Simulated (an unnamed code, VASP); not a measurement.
## AlN: VASP beside the unnamed code

Aim: how closely do two programs agree when they are given the same cell, functional and k mesh?

Calculated with the unnamed code; plane waves, with VASP 6.6.1 beside it; elastic constants at PBE.

### Step 1. Set-up

Symmetry: P6_3mc, No. 186, hexagonal system. Conventional cell: a = 3.144 Å, b = 3.144 Å, c = 5.041 Å, α = 90.00°, β = 90.00°, γ = 120.00°. Nearest to Al lie 4 N at 1.91 to 1.92 Å. N has 4 Al at 1.91 to 1.92 Å nearest. Farther neighbours and most contacts between anions are not listed.

### Step 2. VASP: elastic constants, PBE

Elastic constants are differences of stresses under small strains, so they test the stress and the mesh.

Lines of VASP's logs that name or quote its potential files are left out.

INCAR reads:

```
SYSTEM = AlN
PREC = Accurate
ENCUT = 800
EDIFF = 1E-07
NELM = 100
ISMEAR = 0
SIGMA = 0.03
LREAL = .FALSE.
ALGO = Normal
GGA = PE
NBANDS = 14
LORBIT = 11
LWAVE = .FALSE.
LCHARG = .FALSE.
KPAR = 8
IBRION = 6
NFREE = 2
POTIM = 0.015
ISIF = 3
NSW = 1
```

POSCAR reads:

```
AlN
1.0
    3.1442049397      0.0000000000      0.0000000000
   -1.5721024700      2.7229613526      0.0000000000
    0.0000000000      0.0000000000      5.0413791979
Al N
2 2
Direct
    0.6666666667      0.3333333333      0.5017526443
    0.3333333333      0.6666666667      0.0017526443
    0.6666666667      0.3333333333      0.8832473557
    0.3333333333      0.6666666667      0.3832473557
```

KPOINTS reads:

```
Automatic mesh
0
Gamma
8 8 4
0 0 0
```

Potentials, in the order of the species: Al and N (PBE family, release 64).

Started as:

```
$ mpirun -np 8 vasp_std
```

Numbers of over 12 decimals in the logs are rounded to 6 here.

What it wrote:

```text
[banner, memory and clock lines left out]
running    8 mpi-ranks, on    1 nodes
 distrk:  each k-point on    1 cores,    8 groups
 distr:  one band on    1 cores,    1 groups

 POSCAR found type information on POSCAR AlN
 POSCAR found :  2 types and       4 ions
|                                                                             |
|           W    W    AA    RRRRR   N    N  II  N    N   GGGG   !!!           |
|           W    W   A  A   R    R  NN   N  II  NN   N  G    G  !!!           |
|           W    W  A    A  R    R  N N  N  II  N N  N  G       !!!           |
|           W WW W  AAAAAA  RRRRR   N  N N  II  N  N N  G  GGG   !            |
|           WW  WW  A    A  R   R   N   NN  II  N   NN  G    G                |
|           W    W  A    A  R    R  N    N  II  N    N   GGGG   !!!           |
|                                                                             |
|     For optimal performance we recommend to set                             |
|       NCORE = 2 up to number-of-cores-per-socket                            |
|     NCORE specifies how many cores store one orbital (NPAR=cpu/NCORE).      |
|     This setting can greatly improve the performance of VASP for DFT.       |
|     The default, NCORE=1 might be grossly inefficient on modern             |
|     multi-core architectures or massively parallel machines. Do your        |
|     Unfortunately you need to use the default for GW and RPA                |
|     calculations (for HF NCORE is supported but not extensively tested      |
|     yet).                                                                   |
|                                                                             |

 LDA part: xc-table for (Slater+PW92), standard interpolation
 POSCAR, INCAR and KPOINTS ok, starting setup
 FFT: planning ... GRIDC
 FFT: planning ... GRID_SOFT
 FFT: planning ... GRID
 WAVECAR not read
 entering main loop
       N       E                     dE             d eps       ncg     rms          rms(c)
DAV:   1     0.628513882996E+02    0.62851E+02   -0.93204E+03   840   0.143E+03
DAV:   2    -0.286770673104E+02   -0.91528E+02   -0.83190E+02  1120   0.277E+02
DAV:   3    -0.343627539225E+02   -0.56857E+01   -0.56586E+01  1170   0.740E+01
DAV:   4    -0.344223606323E+02   -0.59607E-01   -0.59586E-01   960   0.907E+00
DAV:   5    -0.344233403851E+02   -0.97975E-03   -0.97913E-03  1146   0.113E+00    0.120E+01
DAV:   6    -0.297548465948E+02    0.46685E+01   -0.13235E+01  1086   0.314E+01    0.404E+00
DAV:   7    -0.297990053330E+02   -0.44159E-01   -0.80248E-01   906   0.675E+00    0.287E+00
DAV:   8    -0.297926823542E+02    0.63230E-02   -0.77397E-02  1032   0.321E+00    0.610E-01
DAV:   9    -0.297863784339E+02    0.63039E-02   -0.16800E-02  1158   0.108E+00    0.269E-01
DAV:  10    -0.297871694839E+02   -0.79105E-03   -0.42977E-03  1014   0.524E-01    0.194E-01
DAV:  11    -0.297869023765E+02    0.26711E-03   -0.69774E-04  1104   0.229E-01    0.424E-02
DAV:  12    -0.297869063901E+02   -0.40136E-05   -0.35860E-05  1080   0.524E-02    0.131E-02
DAV:  13    -0.297869056023E+02    0.78775E-06   -0.15249E-05  1074   0.372E-02    0.591E-03
DAV:  14    -0.297869055255E+02    0.76877E-07   -0.70809E-07  1038   0.665E-03
   1 F= -.29786906E+02 E0= -.29786906E+02  d E =-.116459E-12
[... from here on, the cycles between the ionic steps are left out ...]
   2 F= -.29763027E+02 E0= -.29763027E+02  d E =-.847965E-17
  12 F= -.29783193E+02 E0= -.29783193E+02  d E =-.912545E-24
  13 F= -.29783193E+02 E0= -.29783193E+02  d E =-.942900E-24
  14 F= -.29785293E+02 E0= -.29785293E+02  d E =-.185500E-25
  15 F= -.29785293E+02 E0= -.29785293E+02  d E =-.188495E-25
  16 F= -.29784726E+02 E0= -.29784726E+02  d E =-.519795E-14
  17 F= -.29784679E+02 E0= -.29784679E+02  d E =-.427913E-20
  18 F= -.29785287E+02 E0= -.29785287E+02  d E =-.480310E-25
  19 F= -.29785287E+02 E0= -.29785287E+02  d E =-.411459E-25
  20 F= -.29784826E+02 E0= -.29784826E+02  d E =-.138076E-20
 Finite differences progress:
  Degree of freedom:  10/ 10
  Displacement:        1/  2
  Total:              19/ 20
 bond charge predicted
       N       E                     dE             d eps       ncg     rms          rms(c)
DAV:   1    -0.297870103687E+02   -0.21845E-02   -0.33064E+00   980   0.143E+01    0.291E-01
DAV:   2    -0.297856907876E+02    0.13196E-02   -0.22623E-02  1298   0.137E+00    0.140E-01
DAV:   3    -0.297848544532E+02    0.83633E-03   -0.20830E-03  1196   0.459E-01    0.389E-02
DAV:   4    -0.297848893894E+02   -0.34936E-04   -0.53237E-04  1262   0.201E-01    0.251E-02
DAV:   5    -0.297848876023E+02    0.17871E-05   -0.60180E-06  1328   0.261E-02    0.115E-02
DAV:   6    -0.297848875742E+02    0.28058E-07   -0.17538E-06  1238   0.135E-02    0.226E-03
DAV:   7    -0.297848875776E+02   -0.34187E-08   -0.20340E-07  1126   0.596E-03
  21 F= -.29784888E+02 E0= -.29784888E+02  d E =-.217257E-14
 Finite differences progress:
  Degree of freedom:  10/ 10
  Displacement:        2/  2
  Total:              20/ 20
```

OUTCAR, selected parts (step 2):

```text
ion  position               nearest neighbor table
   1  0.667  0.333  0.502-   4 1.91   4 1.91   4 1.91   3 1.92   2 3.11   2 3.11   2 3.11   2 3.11
                             2 3.11   2 3.11
   2  0.333  0.667  0.002-   3 1.91   3 1.91   3 1.91   4 1.92   1 3.11   1 3.11   1 3.11   1 3.11
                             1 3.11   1 3.11
   3  0.667  0.333  0.883-   2 1.91   2 1.91   2 1.91   1 1.92
   4  0.333  0.667  0.383-   1 1.91   1 1.91   1 1.91   2 1.92

  LATTYP: Found a hexagonal cell.
 ALAT       =     3.1442049397
 C/A-ratio  =     1.6033875955

 Subroutine GETGRP returns: Found 12 space group operations
 (whereof  6 operations were pure point group operations)

The static configuration has the point symmetry C_3v.
 The point group associated with its full space group is C_6v.

 Found     30 irreducible k-points:

   k-points           NKPTS =     30   k-points in BZ     NKDIM =     30   number of bands    NBANDS=     14

   dimension x,y,z NGX =    30 NGY =   30 NGZ =   48
   dimension x,y,z NGXF=    60 NGYF=   60 NGZF=   96

   ENCUT  =  800.0 eV  58.80 Ry    7.67 a.u.   7.25  7.25 11.63*2*pi/ulx,y,z

   NELECT =      16.0000    total number of electrons

 k-points in reciprocal lattice and weights: Automatic mesh
   0.00000000  0.00000000  0.00000000       0.004
   0.12500000  0.00000000  0.00000000       0.023
   0.25000000  0.00000000  0.00000000       0.023
   0.37500000 -0.00000000  0.00000000       0.023
   0.50000000  0.00000000  0.00000000       0.012
   0.12500000  0.12500000  0.00000000       0.023
   0.25000000  0.12500000  0.00000000       0.047
   0.37500000  0.12500000  0.00000000       0.047
   0.25000000  0.25000000  0.00000000       0.023
[...]
0.25000000  0.25000000  0.50000000       0.023
   0.37500000  0.25000000  0.50000000       0.023

 average (electrostatic) potential at core
       1 -72.0858       2 -72.1330       3 -60.2795       4 -60.2846

 E-fermi :   5.9590

 k-point     1 :       0.0000    0.0000    0.0000
  band No.  band energies     occupation
    ...
      4       5.0080      2.00000
      5       5.0080      2.00000
      6       5.6480      2.00000
      7       5.6480      2.00000
      8       5.8116      2.00000
      9       9.7621      0.00000
     10      12.2271      0.00000
     11      16.1665      0.00000
     12      16.7687      0.00000
     13      16.7687      0.00000
    ...

 k-point     2 :       0.1250    0.0000    0.0000
  band No.  band energies     occupation
    ...
      4       4.1514      2.00000
      5       4.7720      2.00000
      6       4.8187      2.00000
      7       5.6075      2.00000
      8       5.7234      2.00000
      9      10.6056      0.00000
     10      12.9613      0.00000
     11      15.4048      0.00000
     12      15.7225      0.00000
     13      17.3060      0.00000
    ...

 k-point     3 :       0.2500    0.0000    0.0000
  band No.  band energies     occupation
    ...
      4       2.4634      2.00000
      5       3.4114      2.00000
      6       4.3178      2.00000
      7       5.3867      2.00000
      8       5.4416      2.00000
      9      11.7968      0.00000
     10      13.2571      0.00000
     11      13.7561      0.00000
     12      15.5938      0.00000
     13      17.2443      0.00000
    ...

  Total       -0.8403449     -0.8403449     -0.5613618      0.0000000      0.0000000     -0.0000000
  in kB      -31.1936691    -31.1936691    -20.8377943      0.0000000      0.0000000     -0.0000000
  external PRESSURE =     -27.7417108 kB  Pullay stress =       0.0000000 kB

  energy-cutoff  :      800.00
  volume of cell :       43.16
      direct lattice vectors                 reciprocal lattice vectors
     3.144204940  0.000000000  0.000000000     0.318045426  0.183623612  0.000000000
    -1.572102470  2.722961353  0.000000000     0.000000000  0.367247225  0.000000000
     0.000000000  0.000000000  5.041379198     0.000000000  0.000000000  0.198358418

 POSITION                                       TOTAL-FORCE (eV/Angst)
 -----------------------------------------------------------------------------------
      1.57210      0.90765      2.52953        -0.000000      0.000000     -0.084132
     -0.00000      1.81531      0.00884         0.000000     -0.000000     -0.086831
      1.57210      0.90765      4.43778        -0.000000      0.000000      0.275837
     -0.00000      1.81531      1.93210        -0.000000      0.000000     -0.104874
 -----------------------------------------------------------------------------------
    total drift:                               -0.000000     -0.000000      0.000588

  FREE ENERGIE OF THE ION-ELECTRON SYSTEM (eV)
  ---------------------------------------------------
  free  energy   TOTEN  =       -29.7848875776 eV

  energy  without entropy=      -29.7848875776  energy(sigma->0) =      -29.78488758

  SYMMETRIZED ELASTIC MODULI (kBar)
 Direction    XX          YY          ZZ          XY          YZ          ZX
 --------------------------------------------------------------------------------
 XX        4229.5233    911.2769    597.3030     -0.0000      0.0000      0.0000
 YY         911.2769   4229.5233    597.3030     -0.0000      0.0000      0.0000
 ZZ         597.3030    597.3030   4173.1305     -0.0000      0.0000      0.0000
 XY          -0.0000     -0.0000     -0.0000   1659.1232      0.0000      0.0000
 YZ          -0.0000      0.0000      0.0000      0.0000   1226.7383     -0.0000
 ZX          -0.0000      0.0000      0.0000      0.0000     -0.0000   1226.7384
 --------------------------------------------------------------------------------

 Eigenvectors and eigenvalues of the dynamical matrix
 ----------------------------------------------------

   1 f  =   20.866460 THz   131.107837 2PiTHz  696.030197 cm-1    86.296707 meV
             X         Y         Z           dx          dy          dz
      1.572102  0.907654  2.529525    -0.000000    0.000000   -0.026534
     -0.000000  1.815308  0.008836    -0.000000   -0.000000    0.026534
      1.572102  0.907654  4.452785     0.000000    0.000000   -0.706609
     -0.000000  1.815308  1.932095     0.000000    0.000000    0.706609

   2 f  =   19.064444 THz   119.785434 2PiTHz  635.921397 cm-1    78.844169 meV
             X         Y         Z           dx          dy          dz
      1.572102  0.907654  2.529525     0.182643   -0.370721   -0.000000
     -0.000000  1.815308  0.008836     0.182643   -0.370721    0.000000
      1.572102  0.907654  4.452785    -0.253573    0.514692    0.000000
     -0.000000  1.815308  1.932095    -0.253573    0.514692    0.000000

   3 f  =   19.064444 THz   119.785434 2PiTHz  635.921397 cm-1    78.844169 meV
             X         Y         Z           dx          dy          dz
      1.572102  0.907654  2.529525    -0.370721   -0.182643   -0.000000
     -0.000000  1.815308  0.008836    -0.370721   -0.182643    0.000000
      1.572102  0.907654  4.452785     0.514692    0.253573   -0.000000
     -0.000000  1.815308  1.932095     0.514692    0.253573   -0.000000

   4 f  =   18.653118 THz   117.200999 2PiTHz  622.201056 cm-1    77.143064 meV
             X         Y         Z           dx          dy          dz
      1.572102  0.907654  2.529525    -0.167080    0.339130    0.000000
     -0.000000  1.815308  0.008836     0.167080   -0.339130   -0.000000
      1.572102  0.907654  4.452785    -0.264089    0.536034   -0.000000
     -0.000000  1.815308  1.932095     0.264089   -0.536034   -0.000000

   5 f  =   18.653118 THz   117.200999 2PiTHz  622.201056 cm-1    77.143064 meV
             X         Y         Z           dx          dy          dz
      1.572102  0.907654  2.529525     0.339130    0.167080    0.000000
     -0.000000  1.815308  0.008836    -0.339130   -0.167080   -0.000000
      1.572102  0.907654  4.452785     0.536034    0.264089    0.000000
     -0.000000  1.815308  1.932095    -0.536034   -0.264089    0.000000

   6 f  =   17.476515 THz   109.808183 2PiTHz  582.953794 cm-1    72.277026 meV
             X         Y         Z           dx          dy          dz
      1.572102  0.907654  2.529525     0.000000   -0.000000    0.413216
     -0.000000  1.815308  0.008836     0.000000    0.000000    0.413216
      1.572102  0.907654  4.452785     0.000000   -0.000000   -0.573805
     -0.000000  1.815308  1.932095    -0.000000    0.000000   -0.573805

   7 f  =   15.826467 THz    99.440625 2PiTHz  527.914115 cm-1    65.452979 meV
             X         Y         Z           dx          dy          dz
      1.572102  0.907654  2.529525    -0.000000   -0.000000    0.706609
     -0.000000  1.815308  0.008836     0.000000    0.000000   -0.706609
      1.572102  0.907654  4.452785    -0.000000   -0.000000   -0.026534
     -0.000000  1.815308  1.932095     0.000000    0.000000    0.026534

   8 f  =    7.113315 THz    44.694278 2PiTHz  237.274657 cm-1    29.418295 meV
             X         Y         Z           dx          dy          dz
      1.572102  0.907654  2.529525     0.264090   -0.536033    0.000000
     -0.000000  1.815308  0.008836    -0.264090    0.536033    0.000000
      1.572102  0.907654  4.452785    -0.167081    0.339130    0.000000
     -0.000000  1.815308  1.932095     0.167081   -0.339130    0.000000

   9 f  =    7.113315 THz    44.694278 2PiTHz  237.274657 cm-1    29.418295 meV
             X         Y         Z           dx          dy          dz
      1.572102  0.907654  2.529525     0.536033    0.264090    0.000000
     -0.000000  1.815308  0.008836    -0.536033   -0.264090   -0.000000
      1.572102  0.907654  4.452785    -0.339130   -0.167081   -0.000000
     -0.000000  1.815308  1.932095     0.339130    0.167081    0.000000

  10 f/i=    0.001053 THz     0.006618 2PiTHz    0.035132 cm-1     0.004356 meV
             X         Y         Z           dx          dy          dz
      1.572102  0.907654  2.529525    -0.272443   -0.504958   -0.000000
     -0.000000  1.815308  0.008836    -0.272443   -0.504958   -0.000000
      1.572102  0.907654  4.452785    -0.196235   -0.363710   -0.000000
     -0.000000  1.815308  1.932095    -0.196235   -0.363710   -0.000000

  11 f/i=    0.001053 THz     0.006618 2PiTHz    0.035132 cm-1     0.004356 meV
             X         Y         Z           dx          dy          dz
      1.572102  0.907654  2.529525    -0.504958    0.272443   -0.000000
     -0.000000  1.815308  0.008836    -0.504958    0.272443   -0.000000
      1.572102  0.907654  4.452785    -0.363710    0.196235   -0.000000
     -0.000000  1.815308  1.932095    -0.363710    0.196235   -0.000000

  12 f/i=    0.002627 THz     0.016504 2PiTHz    0.087617 cm-1     0.010863 meV
             X         Y         Z           dx          dy          dz
      1.572102  0.907654  2.529525     0.000000   -0.000000   -0.573805
     -0.000000  1.815308  0.008836     0.000000   -0.000000   -0.573805
      1.572102  0.907654  4.452785     0.000000   -0.000000   -0.413216
     -0.000000  1.815308  1.932095     0.000000   -0.000000   -0.413216

 ELASTIC MODULI CONTR FROM IONIC RELAXATION (kBar)
 Direction    XX          YY          ZZ          XY          YZ          ZX
 --------------------------------------------------------------------------------
 XX        -563.9858    285.5537    309.5907      0.0000      0.0000     -0.0000
 YY         285.5537   -563.9858    309.5907      0.0000     -0.0000      0.0000
 ZZ         309.5907    309.5907   -688.4722     -0.0000     -0.0000     -0.0000
 XY           0.0000      0.0000     -0.0000   -424.7697     -0.0000     -0.0000
 YZ          -0.0000      0.0000     -0.0000     -0.0000   -109.2581      0.0000
 ZX           0.0000     -0.0000     -0.0000      0.0000      0.0000   -109.2581
 --------------------------------------------------------------------------------

 TOTAL ELASTIC MODULI (kBar)
 Direction    XX          YY          ZZ          XY          YZ          ZX
 --------------------------------------------------------------------------------
 XX        3665.5375   1196.8306    906.8937     -0.0000      0.0000     -0.0000
 YY        1196.8306   3665.5375    906.8937     -0.0000     -0.0000      0.0000
 ZZ         906.8937    906.8937   3484.6583     -0.0000     -0.0000     -0.0000
 XY          -0.0000     -0.0000     -0.0000   1234.3535     -0.0000     -0.0000
 YZ          -0.0000      0.0000     -0.0000     -0.0000   1117.4802     -0.0000
 ZX           0.0000     -0.0000     -0.0000      0.0000     -0.0000   1117.4803
 --------------------------------------------------------------------------------

 total charge
# of ion       s       p       d       tot
------------------------------------------
    1        0.364   0.424   0.000   0.788
    2        0.364   0.424   0.000   0.788
    3        1.217   2.583   0.000   3.800
    4        1.217   2.583   0.000   3.800
--------------------------------------------------
tot          3.162   6.013   0.000   9.175

[... 2 further parts left out ...]
```

CONTCAR:

```
AlN
   1.00000000000000
     3.1442049396999998    0.0000000000000000    0.0000000000000000
    -1.5721024699999999    2.7229613526000001    0.0000000000000000
     0.0000000000000000    0.0000000000000000    5.0413791979000004
  Al              N
     2     2
Direct
     0.6666666667000030    0.3333333332999970    0.5017526442999980
     0.3333333332999970    0.6666666667000030    0.0017526442999980
     0.6666666667000030    0.3333333332999970    0.8802719794366457
     0.3333333332999970    0.6666666667000030    0.3832473557000000
```

The last energy, forces, stress and levels in OUTCAR belong to the last displaced cell, not to the cell of POSCAR.

(Continued in part 2 of 2.)

[Lines on the potential files, build, host, timing and source positions are cut from VASP's logs without a mark.]

[Logs are printed without paths, hosts, clocks, repeated set-up lines and the standing remarks that a program may print on its own settings, such as how far it seeks lower states.]

[Hosts, paths, dates, database ids (printed as entryN), source tags and the programs' standing remarks are cut or masked in the printed files.]
